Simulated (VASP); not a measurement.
# SiOs: Os into a neighbouring Os vacancy

Aim: the barrier for one hop in SiOs: Os into a neighbouring Os vacancy. The start is a cell from a database of measured crystal structures.

Method: PBEsol; plane waves and PAW (Os, Si), in VASP 6.6.1.

## Step 1: The host crystal

The structure is cubic, space group P2_13 (No. 198). The conventional cell has a = 4.729 Å, b = 4.729 Å, c = 4.729 Å, α = 90.00°, β = 90.00°, γ = 90.00°. Nearest to Os lie 7 Si at 2.46 to 2.64 Å. Si has 7 Os at 2.46 to 2.64 Å nearest. Farther neighbours are not listed.

Structure file:

```xyz
8
Lattice="4.7290 0.0000 0.0000 0.0000 4.7290 0.0000 0.0000 0.0000 4.7290" Properties=species:S:1:pos:R:3 pbc="T T T"
Os    4.0669    3.0266    1.7024
Os    3.0266    1.7024    4.0669
Os    1.7024    4.0669    3.0266
Os    0.6621    0.6621    0.6621
Si    0.7566    1.6079    3.1211
Si    1.6079    3.1211    0.7566
Si    3.1211    0.7566    1.6079
Si    3.9724    3.9724    3.9724
```

## Step 2: Relax the host

The later steps need the crystal at this functional's own lattice; a raised cutoff keeps the stress reliable while the cell changes.

Contents of INCAR:

```
SYSTEM = SiOs
PREC = Accurate
ENCUT = 350
EDIFF = 1E-06
NELM = 120
ISMEAR = 0
SIGMA = 0.1
LREAL = .FALSE.
ALGO = Normal
GGA = PS
NBANDS = 32
LORBIT = 11
LWAVE = .FALSE.
LCHARG = .FALSE.
KPAR = 3
IBRION = 2
NSW = 40
ISIF = 3
EDIFFG = -0.02
POTIM = 0.4
```

Contents of POSCAR:

```
SiOs
1.0
    4.7290000000      0.0000000000      0.0000000000
    0.0000000000      4.7290000000      0.0000000000
    0.0000000000      0.0000000000      4.7290000000
Os Si
4 4
Direct
    0.8600000000      0.6400000000      0.3600000000
    0.6400000000      0.3600000000      0.8600000000
    0.3600000000      0.8600000000      0.6400000000
    0.1400000000      0.1400000000      0.1400000000
    0.1600000000      0.3400000000      0.6600000000
    0.3400000000      0.6600000000      0.1600000000
    0.6600000000      0.1600000000      0.3400000000
    0.8400000000      0.8400000000      0.8400000000
```

Contents of KPOINTS:

```
Automatic mesh
0
Gamma
4 4 4
0 0 0
```

The projector-augmented-wave data sets are Os and Si (PBE family, release 64).

Run with:

```bash
$ mpirun -np 3 vasp_std
```

The log of the run:

```text
[banner, memory and clock lines left out]
running    3 mpi-ranks, on    1 nodes
 distrk:  each k-point on    1 cores,    3 groups
 distr:  one band on    1 cores,    1 groups

 POSCAR found type information on POSCAR OsSi
 POSCAR found :  2 types and       8 ions
|                                                                             |
|               ----> ADVICE to this user running VASP <----                  |
|                                                                             |
|     You enforced a specific xc type in the INCAR file but a different       |
|     [... a line on the potential file left out ...]
|     I HOPE YOU KNOW WHAT YOU ARE DOING!                                     |
|                                                                             |

 LDA part: xc-table for (Slater+PW92), standard interpolation
 POSCAR, INCAR and KPOINTS ok, starting setup
 FFT: planning ... GRIDC
 FFT: planning ... GRID_SOFT
 FFT: planning ... GRID
 WAVECAR not read
 entering main loop
       N       E                     dE             d eps       ncg     rms          rms(c)
DAV:   1     0.171389963446E+03    0.17139E+03   -0.16658E+04   704   0.100E+03
DAV:   2    -0.614257129647E+02   -0.23282E+03   -0.21482E+03   800   0.340E+02
DAV:   3    -0.780031094417E+02   -0.16577E+02   -0.15850E+02   952   0.663E+01
DAV:   4    -0.784476812194E+02   -0.44457E+00   -0.44260E+00   904   0.126E+01
DAV:   5    -0.784606751678E+02   -0.12994E-01   -0.12983E-01   936   0.176E+00    0.409E+01
DAV:   6    -0.755575063403E+02    0.29032E+01   -0.10891E+01  1112   0.172E+01    0.143E+01
DAV:   7    -0.751383710182E+02    0.41914E+00   -0.72959E-01   840   0.499E+00    0.831E+00
DAV:   8    -0.750542197652E+02    0.84151E-01   -0.17437E-01   864   0.195E+00    0.874E-01
DAV:   9    -0.750507547831E+02    0.34650E-02   -0.28579E-02   880   0.914E-01    0.549E-01
DAV:  10    -0.750503282488E+02    0.42653E-03   -0.22728E-03   912   0.311E-01    0.659E-02
DAV:  11    -0.750502883767E+02    0.39872E-04   -0.13304E-04   856   0.705E-02    0.379E-02
DAV:  12    -0.750502851399E+02    0.32367E-05   -0.12192E-05   936   0.202E-02    0.110E-02
DAV:  13    -0.750502838583E+02    0.12817E-05   -0.13362E-06   536   0.781E-03    0.445E-03
DAV:  14    -0.750502836762E+02    0.18210E-06   -0.15844E-07   512   0.382E-03
   1 F= -.75050284E+02 E0= -.75050038E+02  d E =-.750503E+02
 curvature:   0.00 expect dE= 0.000E+00 dE for cont linesearch  0.000E+00
 trial: gam= 0.00000 g(F)=  0.767E-01 g(S)=  0.270E-01 ort = 0.000E+00 (trialstep = 0.100E+01)
 search vector abs. value=  0.104E+00
 bond charge predicted
       N       E                     dE             d eps       ncg     rms          rms(c)
DAV:   1    -0.751560264212E+02   -0.10574E+00   -0.14651E+01   704   0.175E+01    0.330E+00
DAV:   2    -0.750996132724E+02    0.56413E-01   -0.24717E-01   960   0.299E+00    0.978E-01
DAV:   3    -0.750955012787E+02    0.41120E-02   -0.20182E-02   832   0.802E-01    0.444E-01
DAV:   4    -0.750944007473E+02    0.11005E-02   -0.33655E-03   872   0.248E-01    0.671E-02
DAV:   5    -0.750944046480E+02   -0.39007E-05   -0.31978E-04   960   0.130E-01    0.564E-02
DAV:   6    -0.750944137777E+02   -0.91297E-05   -0.19910E-05   872   0.264E-02    0.206E-02
DAV:   7    -0.750944211657E+02   -0.73881E-05   -0.91395E-06   800   0.167E-02    0.249E-03
DAV:   8    -0.750944207403E+02    0.42546E-06   -0.96487E-07   520   0.636E-03
   2 F= -.75094421E+02 E0= -.75094369E+02  d E =-.441371E-01
[... from here on, the cycles between the ionic steps are left out ...]
   3 F= -.75095684E+02 E0= -.75095619E+02  d E =-.454000E-01
   4 F= -.75135562E+02 E0= -.75135528E+02  d E =-.398786E-01
   5 F= -.75205818E+02 E0= -.75205805E+02  d E =-.110134E+00
   6 F= -.75210850E+02 E0= -.75210838E+02  d E =-.115166E+00
   7 F= -.75216261E+02 E0= -.75216250E+02  d E =-.541159E-02
   8 F= -.75217563E+02 E0= -.75217552E+02  d E =-.671384E-02
   9 F= -.75219428E+02 E0= -.75219418E+02  d E =-.186451E-02
  10 F= -.75219819E+02 E0= -.75219811E+02  d E =-.225568E-02
  11 F= -.75219820E+02 E0= -.75219812E+02  d E =-.225690E-02
  12 F= -.75219883E+02 E0= -.75219875E+02  d E =-.625947E-04
  13 F= -.75219920E+02 E0= -.75219912E+02  d E =-.994702E-04
 curvature:  -0.94 expect dE=-0.242E-03 dE for cont linesearch -0.331E-06
 trial: gam= 2.15548 g(F)=  0.686E-04 g(S)=  0.189E-03 ort =-0.676E-05 (trialstep = 0.135E+00)
 search vector abs. value=  0.831E-03
 bond charge predicted
       N       E                     dE             d eps       ncg     rms          rms(c)
DAV:   1    -0.752199485492E+02   -0.28575E-04   -0.22737E-03   704   0.214E-01    0.104E-02
DAV:   2    -0.752199499766E+02   -0.14274E-05   -0.19032E-05   968   0.247E-02    0.547E-03
DAV:   3    -0.752199499926E+02   -0.16027E-07   -0.46107E-07   504   0.396E-03
  14 F= -.75219950E+02 E0= -.75219942E+02  d E =-.302324E-04
 ZBRENT: can't locate minimum, use default step
 trial-energy change:   -0.000030  1 .order   -0.000030   -0.000033   -0.000027
 step:   0.5414(harm=  0.7301)  dis= 0.00081  next Energy=   -75.220008 (dE=-0.886E-04)
 reached required accuracy - stopping structural energy minimisation
```

Elapsed: 63 s, on 3 MPI ranks of Intel Xeon 6975P-C (Granite Rapids), shared host; peak memory 0.51 GiB; 3.1 min of CPU time.

Lines that name or quote the potential files are left out of all logs, and their timing lines are given in words.

Parts of OUTCAR (step 2):

```text
ion  position               nearest neighbor table
   1  0.860  0.640  0.360-   5 2.46   6 2.46   7 2.46   8 2.46   7 2.64   8 2.64   6 2.64   4 2.90
                             4 2.90   3 2.90   2 2.90   3 2.90   2 2.90
   2  0.640  0.360  0.860-   6 2.46   5 2.46   7 2.46   8 2.46   5 2.64   7 2.64   8 2.64   3 2.90
                             3 2.90   1 2.90   4 2.90   1 2.90   4 2.90
   3  0.360  0.860  0.640-   7 2.46   6 2.46   5 2.46   8 2.46   6 2.64   5 2.64   8 2.64   2 2.90
                             2 2.90   1 2.90   4 2.90   1 2.90   4 2.90
   4  0.140  0.140  0.140-   8 2.46   6 2.46   7 2.46   5 2.46   6 2.64   5 2.64   7 2.64   1 2.90
                             1 2.90   3 2.90   3 2.90   2 2.90   2 2.90
   5  0.160  0.340  0.660-   1 2.46   2 2.46   3 2.46   4 2.46   3 2.64   4 2.64   2 2.64   8 2.93
                             6 2.93   6 2.93   8 2.93   7 2.93   7 2.93
   6  0.340  0.660  0.160-   2 2.46   1 2.46   3 2.46   4 2.46   1 2.64   3 2.64   4 2.64   8 2.93
                             5 2.93   5 2.93   7 2.93   7 2.93   8 2.93
   7  0.660  0.160  0.340-   3 2.46   2 2.46   1 2.46   4 2.46   2 2.64   1 2.64   4 2.64   8 2.93
                             8 2.93   5 2.93   6 2.93   6 2.93   5 2.93
   8  0.840  0.840  0.840-   4 2.46   2 2.46   3 2.46   1 2.46   2 2.64   1 2.64   3 2.64   5 2.93
                             6 2.93   7 2.93   7 2.93   5 2.93   6 2.93

  LATTYP: Found a simple cubic cell.
 ALAT       =     4.7290000000

 Subroutine GETGRP returns: Found 12 space group operations
 (whereof  3 operations were pure point group operations)

The static configuration has the point symmetry C_3 .
 The point group associated with its full space group is T   .

 Found     11 irreducible k-points:

   k-points           NKPTS =     11   k-points in BZ     NKDIM =     11   number of bands    NBANDS=     32

   dimension x,y,z NGX =    30 NGY =   30 NGZ =   30
   dimension x,y,z NGXF=    60 NGYF=   60 NGZF=   60

   ENCUT  =  350.0 eV  25.72 Ry    5.07 a.u.   7.21  7.21  7.21*2*pi/ulx,y,z

   NELECT =      48.0000    total number of electrons

 k-points in reciprocal lattice and weights: Automatic mesh
   0.00000000  0.00000000  0.00000000       0.016
   0.25000000  0.00000000  0.00000000       0.094
   0.50000000  0.00000000  0.00000000       0.047
   0.25000000  0.25000000  0.00000000       0.188
   0.50000000  0.25000000  0.00000000       0.094
  -0.25000000  0.50000000  0.00000000       0.094
   0.50000000  0.50000000  0.00000000       0.047
   0.25000000  0.25000000  0.25000000       0.125
   0.50000000  0.25000000  0.25000000       0.188
   0.50000000  0.50000000  0.25000000       0.094
   0.50000000  0.50000000  0.50000000       0.016

 average (electrostatic) potential at core
       1 -41.5823       2 -41.5823       3 -41.5823       4 -41.5823       5 -79.2179
       6 -79.2179       7 -79.2179       8 -79.2179

 E-fermi :  10.6094

 k-point     1 :       0.0000    0.0000    0.0000
  band No.  band energies     occupation
    ...
     20       9.7525      2.00000
     21       9.7525      2.00000
     22       9.7525      2.00000
     23      10.2288      2.00000
     24      10.2288      2.00000
     25      11.7557      0.00000
     26      11.7557      0.00000
     27      11.7557      0.00000
     28      13.7629      0.00000
     29      13.7629      0.00000
    ...

 k-point     2 :       0.2500    0.0000    0.0000
  band No.  band energies     occupation
    ...
     20       8.8448      2.00000
     21       9.3466      2.00000
     22       9.9125      2.00000
     23      10.1590      2.00000
     24      10.3540      1.99970
     25      11.0366      0.00000
     26      11.4089      0.00000
     27      12.2999      0.00000
     28      13.4347      0.00000
     29      13.5734      0.00000
    ...

 k-point     3 :       0.5000    0.0000    0.0000
  band No.  band energies     occupation
    ...
     20       7.9789      2.00000
     21       9.4523      2.00000
     22       9.4523      2.00000
     23      10.2009      2.00000
     24      10.2009      2.00000
     25      10.8934      0.00006
     26      10.8934      0.00006
     27      12.7258      0.00000
     28      12.7258      0.00000
     29      13.5200      0.00000
    ...

  Total       -0.0937157     -0.0937157     -0.0937157      0.0000000      0.0000000      0.0000000
  in kB       -1.4048476     -1.4048476     -1.4048476      0.0000000      0.0000000      0.0000000
  external PRESSURE =      -1.4048476 kB  Pullay stress =       0.0000000 kB

  energy-cutoff  :      350.00
  volume of cell :      106.88
      direct lattice vectors                 reciprocal lattice vectors
     4.745674286  0.000000000 -0.000000000     0.210718212 -0.000000000  0.000000000
     0.000000000  4.745674286  0.000000000    -0.000000000  0.210718212  0.000000000
    -0.000000000 -0.000000000  4.745674286     0.000000000 -0.000000000  0.210718212

 POSITION                                       TOTAL-FORCE (eV/Angst)
 -----------------------------------------------------------------------------------
      4.14505      2.97346      1.77221         0.010368     -0.010368      0.010368
      2.97346      1.77221      4.14505        -0.010368      0.010368      0.010368
      1.77221      4.14505      2.97346         0.010368      0.010368     -0.010368
      0.60062      0.60062      0.60062        -0.010368     -0.010368     -0.010368
      0.77440      1.59844      3.14724        -0.001546      0.001546     -0.001546
      1.59844      3.14724      0.77440         0.001546     -0.001546     -0.001546
      3.14724      0.77440      1.59844        -0.001546     -0.001546      0.001546
      3.97128      3.97128      3.97128         0.001546      0.001546      0.001546
 -----------------------------------------------------------------------------------
    total drift:                               -0.000000     -0.000000      0.000000

  FREE ENERGIE OF THE ION-ELECTRON SYSTEM (eV)
  ---------------------------------------------------
  free  energy   TOTEN  =       -75.2199499926 eV

  energy  without entropy=      -75.2199339142  energy(sigma->0) =      -75.21994195

 reached required accuracy - stopping structural energy minimisation

 total charge
# of ion       s       p       d       tot
------------------------------------------
    1        0.575   0.728   6.311   7.615
    2        0.575   0.728   6.311   7.615
    3        0.575   0.728   6.311   7.615
    4        0.575   0.728   6.311   7.615
    5        0.726   0.890   0.000   1.615
    6        0.726   0.890   0.000   1.615
    7        0.726   0.890   0.000   1.615
    8        0.726   0.890   0.000   1.615
--------------------------------------------------
tot          5.205   6.472  25.244  36.921

[... 3 further parts left out ...]
```

CONTCAR:

```
SiOs
   1.00000000000000
     4.7456742863622345    0.0000000000000000   -0.0000000000000000
     0.0000000000000000    4.7456742863622345    0.0000000000000000
    -0.0000000000000000   -0.0000000000000000    4.7456742863622345
  Os              Si
     4     4
Direct
     0.8734377797891134    0.6265622202108866    0.3734377797891135
     0.6265622202108866    0.3734377797891135    0.8734377797891134
     0.3734377797891135    0.8734377797891134    0.6265622202108866
     0.1265622202108864    0.1265622202108864    0.1265622202108864
     0.1631798500273456    0.3368201499726544    0.6631798500273457
     0.3368201499726544    0.6631798500273457    0.1631798500273456
     0.6631798500273457    0.1631798500273456    0.3368201499726544
     0.8368201499726543    0.8368201499726543    0.8368201499726543
```

The gap is read on the k-mesh alone, so it is an upper bound where the band edges lie off the mesh. The PAW data sets were made with PBE, which is usual practice but a small mismatch for other functionals. The run keeps the 12 symmetry operations of its start, so it cannot find a distortion of lower symmetry.

Relaxation path:

| step | energy less that of the first step (eV) | largest force (eV/Å) | pressure (GPa) | volume (Å³) |
| --- | --- | --- | --- | --- |
| 1 | 0.0000 | 0.6966 | -2.07 | 105.76 |
| 2 | -0.0441 | 0.4369 | 5.11 | 103.68 |
| 3 | -0.0454 | 0.4779 | 4.05 | 103.97 |
| 4 | -0.0853 | 0.3829 | 3.46 | 104.38 |
| 5 | -0.1555 | 0.1519 | 2.25 | 105.63 |
| 6 | -0.1606 | 0.2040 | 1.94 | 106.12 |
| 7 | -0.1660 | 0.1327 | -1.40 | 107.24 |
| 8 | -0.1673 | 0.1536 | -0.40 | 106.89 |
| 9 | -0.1691 | 0.0689 | -0.13 | 106.82 |
| 10 | -0.1695 | 0.0222 | 0.06 | 106.76 |
| 11 | -0.1695 | 0.0228 | 0.07 | 106.76 |
| 12 | -0.1696 | 0.0221 | -0.01 | 106.80 |
| 13 | -0.1696 | 0.0211 | -0.17 | 106.88 |
| 14 | -0.1697 | 0.0180 | -0.14 | 106.88 |

| conventional cell, symmetrised | before | after | change |
| --- | --- | --- | --- |
| a (Å) | 4.729 | 4.746 | +0.4 % |
| b (Å) | 4.729 | 4.746 | +0.4 % |
| c (Å) | 4.729 | 4.746 | +0.4 % |
| volume (Å³/atom) | 13.22 | 13.36 | +1.1 % |

The atoms that moved most (Å, as changes of fractional coordinates times the final cell):

| atom | dx | dy | dz | length |
| --- | --- | --- | --- | --- |
| Os1 | 0.064 | -0.064 | 0.064 | 0.110 |
| Os2 | -0.064 | 0.064 | 0.064 | 0.110 |
| Os3 | 0.064 | 0.064 | -0.064 | 0.110 |
| Os4 | -0.064 | -0.064 | -0.064 | 0.110 |
| Si5 | 0.015 | -0.015 | 0.015 | 0.026 |
| Si6 | -0.015 | 0.015 | 0.015 | 0.026 |
| Si7 | 0.015 | 0.015 | -0.015 | 0.026 |
| Si8 | -0.015 | -0.015 | -0.015 | 0.026 |

The relaxed structure:

```xyz
8
Lattice="4.7457 0.0000 0.0000 0.0000 4.7457 0.0000 0.0000 0.0000 4.7457" Properties=species:S:1:pos:R:3 pbc="T T T"
Os    4.1451    2.9735    1.7722
Os    2.9735    1.7722    4.1451
Os    1.7722    4.1451    2.9735
Os    0.6006    0.6006    0.6006
Si    0.7744    1.5984    3.1472
Si    1.5984    3.1472    0.7744
Si    3.1472    0.7744    1.5984
Si    3.9713    3.9713    3.9713
```

A gap read on the k-mesh alone can miss the band edges.

Numbers from this step:

```yaml
electronic_cycles: 84
electrons: 48
free_energy_toten: -75.2199 eV
fermi_energy: 10.61 eV
labelled_metallic_from_the_levels_on_this_mesh: no
gap_on_the_k_mesh: 0.5271 eV
least_direct_gap_on_the_k_mesh: 0.6826 eV
```

The run ended after 14 ionic steps, 0.170 eV below its first step, once forces and stress met EDIFFG = -0.02.

(Part 1 of 4 ends here.)

[Lines on the potential files, build, host, timing and source positions are cut from VASP's logs without a mark.]

[Logs are printed without paths, hosts, clocks, repeated set-up lines and the standing remarks that a program may print on its own settings, such as how far it seeks lower states.]

[Hosts, paths, dates, database ids (printed as entryN), source tags and the programs' standing remarks are cut or masked in the printed files.]

[Runs that stopped without an error message from VASP are left out.]
